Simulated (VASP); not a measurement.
# HgPd (Pmmm) in VASP: further runs

Runs on HgPd. Level: PBEsol. Tasks: single point.

Everything below comes from runs of VASP 6.6.1. Logs are shortened: lines on timing, memory, paths and dates and some standing lists are left out, and cuts for length are marked.

**1. The cell of the first run**

Symmetry: Pmmm, No. 47, orthorhombic system. Conventional cell: a = 2.894 Å, b = 3.030 Å, c = 3.692 Å, α = 90.00°, β = 90.00°, γ = 90.00°. Within 3.7 Å of Hg (site symmetry mmm) lie 8 Pd at 2.79 Å and 6 Hg at 2.89 to 3.69 Å. Within 3.7 Å of Pd (site symmetry mmm) lie 8 Hg at 2.79 Å and 6 Pd at 2.89 to 3.69 Å.

**2. Single point, PBEsol (strain -0.0450 x Voigt [0, 1, 0, 0, 0, 0])**

Input file INCAR:

```
SYSTEM = HgPd
ALGO = Fast
EDIFF = 1E-6
ENCUT = 520
GGA = PS
ISIF = 2
ISMEAR = 0
LASPH = .TRUE.
LCHARG = .TRUE.
LELF = .TRUE.
LREAL = .FALSE.
LVHAR = .TRUE.
LWAVE = .FALSE.
NBANDS = 18
NELM = 80
PREC = Accurate
SIGMA = 0.15
```

Input file KPOINTS:

```
k-points
0
G
  16 16 14
  0 0 0
```

Input file POSCAR:

```
HgPd
1.0
    3.0299525574      0.0000000000      0.0000000000
    0.0000000000      2.8936046923      0.0000000000
    0.0000000000      0.0000000000      3.6920000000
Hg Pd
1 1
Direct
    0.0000000000      0.0000000000      0.0000000000
    0.5000000000      0.5000000000      0.5000000000
```

Potentials or basis: VASP PAW PBE potentials, release 64 (Hg, Pd).

On the command line:

```
> cat potpaw_PBE.64/Hg/POTCAR potpaw_PBE.64/Pd/POTCAR > POTCAR
> mpirun -np 1 vasp_std > vasp.out
```

OUTCAR:

```text
SYSTEM = HgPd
   EDIFF = 1E-6
   ENCUT = 520
   GGA = PS
   ISIF = 2
   ISMEAR = 0
   LASPH = .TRUE.
   LREAL = .FALSE.
   NELM = 80
   PREC = Accurate

 ion  position               nearest neighbor table
   1  0.000  0.000  0.000-   2 2.79   2 2.79   2 2.79   2 2.79   2 2.79   2 2.79   2 2.79   2 2.79

   2  0.500  0.500  0.500-   1 2.79   1 2.79   1 2.79   1 2.79   1 2.79   1 2.79   1 2.79   1 2.79

  LATTYP: Found a simple orthorhombic cell.
 ALAT       =     2.8936046923
 B/A-ratio  =     1.0471204189
 C/A-ratio  =     1.2759172011

  Lattice vectors:

 A1 = (   0.0000000000,  -2.8936046923,   0.0000000000)
 A2 = (   3.0299525574,   0.0000000000,   0.0000000000)
 A3 = (   0.0000000000,   0.0000000000,   3.6920000000)

Analysis of symmetry for initial positions (statically):
=====================================================================
 Subroutine PRICEL returns:
 Original cell was already a primitive cell.

 Routine SETGRP: Setting up the symmetry group for a
 simple orthorhombic supercell.

 Subroutine GETGRP returns: Found  8 space group operations
 (whereof  8 operations were pure point group operations)
 out of a pool of  8 trial point group operations.

The static configuration has the point symmetry D_2h.

Analysis of symmetry for dynamics (positions and initial velocities):
=====================================================================
 Subroutine PRICEL returns:
 Original cell was already a primitive cell.

 Routine SETGRP: Setting up the symmetry group for a
 simple orthorhombic supercell.

 Subroutine GETGRP returns: Found  8 space group operations
 (whereof  8 operations were pure point group operations)
 out of a pool of  8 trial point group operations.

The dynamic configuration has the point symmetry D_2h.

 Subroutine INISYM returns: Found  8 space group operations
 (whereof  8 operations are pure point group operations),
 and found     1 'primitive' translations

----------------------------------------------------------------------------------------

                                     Primitive cell

  volume of cell :      32.3696

  direct lattice vectors                    reciprocal lattice vectors
     3.029952557  0.000000000  0.000000000     0.330038171  0.000000000  0.000000000
     0.000000000  2.893604692  0.000000000     0.000000000  0.345589708  0.000000000
     0.000000000  0.000000000  3.692000000     0.000000000  0.000000000  0.270855905

  length of vectors
     3.029952557  2.893604692  3.692000000     0.330038171  0.345589708  0.270855905

  position of ions in fractional coordinates (direct lattice)
     0.000000000  0.000000000  0.000000000
     0.500000000  0.500000000  0.500000000

  ion indices of the primitive-cell ions
   primitive index   ion index
                 1           1
                 2           2

----------------------------------------------------------------------------------------

 KPOINTS: k-points

Automatic generation of k-mesh.
 Grid dimensions read from file:
 generate k-points for:   16   16   14

 Generating k-lattice:

  Cartesian coordinates                     Fractional coordinates (reciprocal lattice)
     0.020627386  0.000000000  0.000000000     0.062500000  0.000000000  0.000000000
     0.000000000  0.021599357  0.000000000     0.000000000  0.062500000  0.000000000
     0.000000000  0.000000000  0.019346850     0.000000000  0.000000000  0.071428571

  Length of vectors
     0.020627386  0.021599357  0.019346850

  Shift w.r.t. Gamma in fractional coordinates (k-lattice)
     0.000000000  0.000000000  0.000000000

 Subroutine IBZKPT returns following result:
 ===========================================

 Found    648 irreducible k-points:

 Following reciprocal coordinates:
            Coordinates               Weight
  0.000000  0.000000  0.000000      1.000000
  0.062500  0.000000  0.000000      2.000000
  0.125000  0.000000  0.000000      2.000000
  0.187500  0.000000  0.000000      2.000000
  0.250000  0.000000  0.000000      2.000000
  0.312500  0.000000  0.000000      2.000000
[... 16 lines left out ...]
  0.250000  0.125000  0.000000      4.000000
  0.312500  0.125000  0.000000      4.000000
 [... further k-points ...]
   k-points           NKPTS =    648   k-points in BZ     NKDIM =    648   number of bands    NBANDS=     18
   number of dos      NEDOS =    301   number of ions     NIONS =      2
   total plane-waves  NPLWV =  16128
   dimension x,y,z NGX =    24 NGY =   24 NGZ =   28
   dimension x,y,z NGXF=    48 NGYF=   48 NGZF=   56
   ions per type =               1   1
   NGX,Y,Z   is equivalent  to a cutoff of  13.17, 13.79, 12.61 a.u.
   NGXF,Y,Z  is equivalent  to a cutoff of  26.34, 27.58, 25.22 a.u.
 SYSTEM =  HgPd
   PREC   = accura    normal or accurate (medium, high low for compatibility)
   ISTART =      0    job   : 0-new  1-cont  2-samecut
   ICHARG =      2    charge: 1-file 2-atom 10-const
   ISPIN  =      1    spin polarized calculation?
   LNONCOLLINEAR =      F non collinear calculations
   LSORBIT =      F    spin-orbit coupling
   LASPH  =      T    aspherical Exc in radial PAW
   ENCUT  =  520.0 eV  38.22 Ry    6.18 a.u.   5.63  5.38  6.86*2*pi/ulx,y,z
   NELM   =     80;   NELMIN=  2; NELMDL= -5     # of ELM steps
   EDIFF  = 0.1E-05   stopping-criterion for ELM
   LREAL  =      F    real-space projection
   EDIFFG = 0.1E-04   stopping-criterion for IOM
   NSW    =      0    number of steps for IOM
   IBRION =     -1    ionic relax: 0-MD 1-quasi-New 2-CG
   NFREE  =      0    steps in history (QN), initial steepest desc. (CG)
   ISIF   =      2    stress and relaxation
   ISYM   =      2    0-nonsym 1-usesym 2-fastsym
   POTIM  = 0.5000    time-step for ionic-motion
   TEBEG  =    0.0;   TEEND  =   0.0 temperature during run
   PSTRESS=    0.0 pullay stress
   NELECT =      22.0000    total number of electrons
   NUPDOWN=      -1.0000    fix difference up-down
   EMIN   =  10.00;   EMAX   =-10.00  energy-range for DOS
   EFERMI =   0.00;   METHOD = LEGACY
   ISMEAR =     0;   SIGMA  =   0.15  broadening in eV -4-tet -1-fermi 0-gaus
   EFERMI_NEDOS =   21; number of points for ismear=-14 and -15
   IALGO  =     68    algorithm
   IMIX   =      4    mixing-type and parameters
     AMIX     =   0.40;   BMIX     =  1.00
     AMIX_MAG =   1.60;   BMIX_MAG =  1.00
  volume/ion in A,a.u.               =      16.18       109.22
  Fermi-wavevector in a.u.,A,eV,Ry     =   1.439362  2.720001 28.188062  2.071764
  Thomas-Fermi vector in A             =   2.558226
   LORBIT       =      0    0 simple, 1 ext, 2 COOP (PROOUT), +10 PAW based schemes
   GGA     = PS    functional components
   LHFCALC =     F    Hartree Fock is set to
   AEXX    =    0.0000 exact exchange contribution
   IVDW    =     0    specifies the selected vdW correction
   LEPSILON=     F    determine dielectric tensor
   LRPA    =     F    only Hartree local field effects (RPA)
 non-spin polarized calculation
 RMM-DIIS sequential band-by-band and
 Gauss-broadening in eV      SIGMA  =   0.15
  energy-cutoff  :      520.00
  volume of cell :       32.37
 maximum number of plane-waves:       889
 NGX is ok and might be reduce to    24
   NGX = 11   NGY = 11   NGZ = 13

 number of electron      22.0000000 magnetization

 Free energy of the ion-electron system (eV)
  ---------------------------------------------------
  ext. energy  EPLUGINS =         0.00000000
  ---------------------------------------------------
  free energy    TOTEN  =        -6.92656034 eV

  energy without entropy =       -6.92141558  energy(sigma->0) =       -6.92398796

 E-fermi :   7.3787     XC(G=0): -13.0059

 val. band max:        7.3664553018   @ k =   0.5000   0.4375   0.0714
 cond. band min:       7.3834357025   @ k =   0.3125   0.1250   0.4286
 fundamental gap:      0.0169804006
 Fermi energy:         7.3787460957

 k-point     1 :       0.0000    0.0000    0.0000
  band No.  band energies     occupation
      1      -2.8611      2.00000
      2      -1.5467      2.00000
      3      -1.1977      2.00000
      4       0.1360      2.00000
      5       0.3821      2.00000
      6       0.8569      2.00000
[... 10 lines left out ...]
     17      22.9653      0.00000
     18      24.8637      0.00000

 k-point     2 :       0.0625    0.0000    0.0000
  band No.  band energies     occupation
      1      -2.7851      2.00000
      2      -1.5106      2.00000
      3      -1.1637      2.00000
      4       0.1133      2.00000
      5       0.3940      2.00000
      6       0.8352      2.00000
[... 10 lines left out ...]
     17      23.2310      0.00000
     18      24.8671      0.00000

 k-point     3 :       0.1250    0.0000    0.0000
  band No.  band energies     occupation
      1      -2.5687      2.00000
      2      -1.4003      2.00000
      3      -1.0608      2.00000
      4       0.0493      2.00000
      5       0.4280      2.00000
      6       0.7739      2.00000
[... 10 lines left out ...]
     17      24.1878      0.00000
     18      24.3208      0.00000

 k-point     4 :       0.1875    0.0000    0.0000
  band No.  band energies     occupation
      1      -2.2538      2.00000
      2      -1.2072      2.00000
      3      -0.8824      2.00000
      4      -0.0452      2.00000
      5       0.4800      2.00000
      6       0.6835      2.00000
[... 10 lines left out ...]
     17      23.2318      0.00000
     18      24.3302      0.00000

 k-point     5 :       0.2500    0.0000    0.0000
  band No.  band energies     occupation
      1      -1.9263      2.00000
      2      -0.9345      2.00000
      3      -0.5836      2.00000
      4      -0.1547      2.00000
      5       0.5432      2.00000
      6       0.5789      2.00000
[... 10 lines left out ...]
     17      22.7236      0.00000
     18      24.1427      0.00000

 k-point     6 :       0.3125    0.0000    0.0000
  band No.  band energies     occupation
      1      -1.6720      2.00000
      2      -0.6722      2.00000
      3      -0.2623      2.00000
      4      -0.0502      2.00000
      5       0.4764      2.00000
      6       0.6086      2.00000
[... 10 lines left out ...]
     17      21.8531      0.00000
     18      23.9513      0.00000

 k-point     7 :       0.3750    0.0000    0.0000
  band No.  band energies     occupation
      1      -1.5053      2.00000
      2      -0.4730      2.00000
      3      -0.3520      2.00000
      4       0.3910      2.00000
      5       0.6658      2.00000
      6       0.7017      2.00000
[... 10 lines left out ...]
     17      21.3871      0.00000
     18      23.8217      0.00000

 k-point     8 :       0.4375    0.0000    0.0000
  band No.  band energies     occupation
      1      -1.4100      2.00000
      2      -0.4112      2.00000
      3      -0.3433      2.00000
      4       0.3347      2.00000
      5       0.7051      2.00000
      6       1.5298      2.00000
[... 10 lines left out ...]
     17      22.7079      0.00000
     18      23.8173      0.00000
[... 229 lines left out ...]
     17      23.3772      0.00000
     18      25.2600      0.00000

 k-point    20 :       0.0625    0.1250    0.0000
  band No.  band energies     occupation
      1      -2.4138      2.00000
      2      -1.3280      2.00000
      3      -1.0458      2.00000
      4       0.1376      2.00000
      5       0.2729      2.00000
      6       0.6982      2.00000
[... 10 lines left out ...]
     17      23.5008      0.00000
     18      25.2943      0.00000

 k-point    21 :       0.1250    0.1250    0.0000
  band No.  band energies     occupation
      1      -2.1918      2.00000
      2      -1.2213      2.00000
      3      -0.9647      2.00000
      4       0.0399      2.00000
      5       0.3086      2.00000
      6       0.6324      2.00000
[... 10 lines left out ...]
     17      24.6427      0.00000
     18      24.9189      0.00000

 k-point    22 :       0.1875    0.1250    0.0000
  band No.  band energies     occupation
      1      -1.8699      2.00000
      2      -1.0459      2.00000
      3      -0.8163      2.00000
      4      -0.0773      2.00000
      5       0.3319      2.00000
      6       0.5453      2.00000
[... 10 lines left out ...]
     17      23.6027      0.00000
     18      25.3942      0.00000

 k-point    23 :       0.2500    0.1250    0.0000
  band No.  band energies     occupation
      1      -1.5414      2.00000
      2      -0.8322      2.00000
      3      -0.5510      2.00000
      4      -0.2023      2.00000
      5       0.3442      2.00000
      6       0.4863      2.00000
[... 10 lines left out ...]
     17      23.0854      0.00000
     18      24.7478      0.00000

 k-point    24 :       0.3125    0.1250    0.0000
  band No.  band energies     occupation
      1      -1.2921      2.00000
      2      -0.6436      2.00000
      3      -0.3206      2.00000
      4      -0.2285      2.00000
      5       0.3473      2.00000
      6       0.6258      2.00000
[... 10 lines left out ...]
     17      22.0596      0.00000
     18      23.7209      0.00000

 [... further k-points ...]
[... 5 lines left out ...]
  --------------------------------------------------------------------------------------
  -------------------------------------------------------------------------------------
  Total        1.3620288      2.4534660      1.7495285      0.0000000      0.0000000      0.0000000
  in kB       67.4155633    121.4378056     86.5954125      0.0000000      0.0000000      0.0000000
  external PRESSURE =      91.8162605 kB  Pullay stress =       0.0000000 kB

 VOLUME and BASIS-vectors are now :
 -----------------------------------------------------------------------------
  energy-cutoff  :      520.00
  volume of cell :       32.37
      direct lattice vectors                 reciprocal lattice vectors
     3.029952557  0.000000000  0.000000000     0.330038171  0.000000000  0.000000000
     0.000000000  2.893604692  0.000000000     0.000000000  0.345589708  0.000000000
     0.000000000  0.000000000  3.692000000     0.000000000  0.000000000  0.270855905

 POSITION                                       TOTAL-FORCE (eV/Angst)
 -----------------------------------------------------------------------------------
      0.00000      0.00000      0.00000         0.000000      0.000000      0.000000
      1.51498      1.44680      1.84600         0.000000      0.000000      0.000000
 -----------------------------------------------------------------------------------
    total drift:                                0.000000      0.000000     -0.000000

  FREE ENERGIE OF THE ION-ELECTRON SYSTEM (eV)
  ---------------------------------------------------
  free  energy   TOTEN  =        -6.9265603352 eV

  energy  without entropy=       -6.9214155805  energy(sigma->0) =       -6.92398796
```

Run time: 6.3 min. Hardware: 1 thread of Oxide Virtual Turin-like, shared host; peak memory 0.44 GiB.

Results:

- Free energy: -6.9266 eV
- Pressure: 9.2 GPa
- Band gap on the k mesh: zero (bands 11 and 12 overlap by 4.25 eV)

Caveat: the cell differs from its parent crystal (strain -0.0450 x Voigt [0, 1, 0, 0, 0, 0]); the stress differs between the axes, so the cell is off its rest shape; the PAW data sets were made with another functional, which shifts forces and pressure a little; spin-orbit coupling is left out, which moves the levels of the heavy elements.

(Continued in part 2 of 2.)
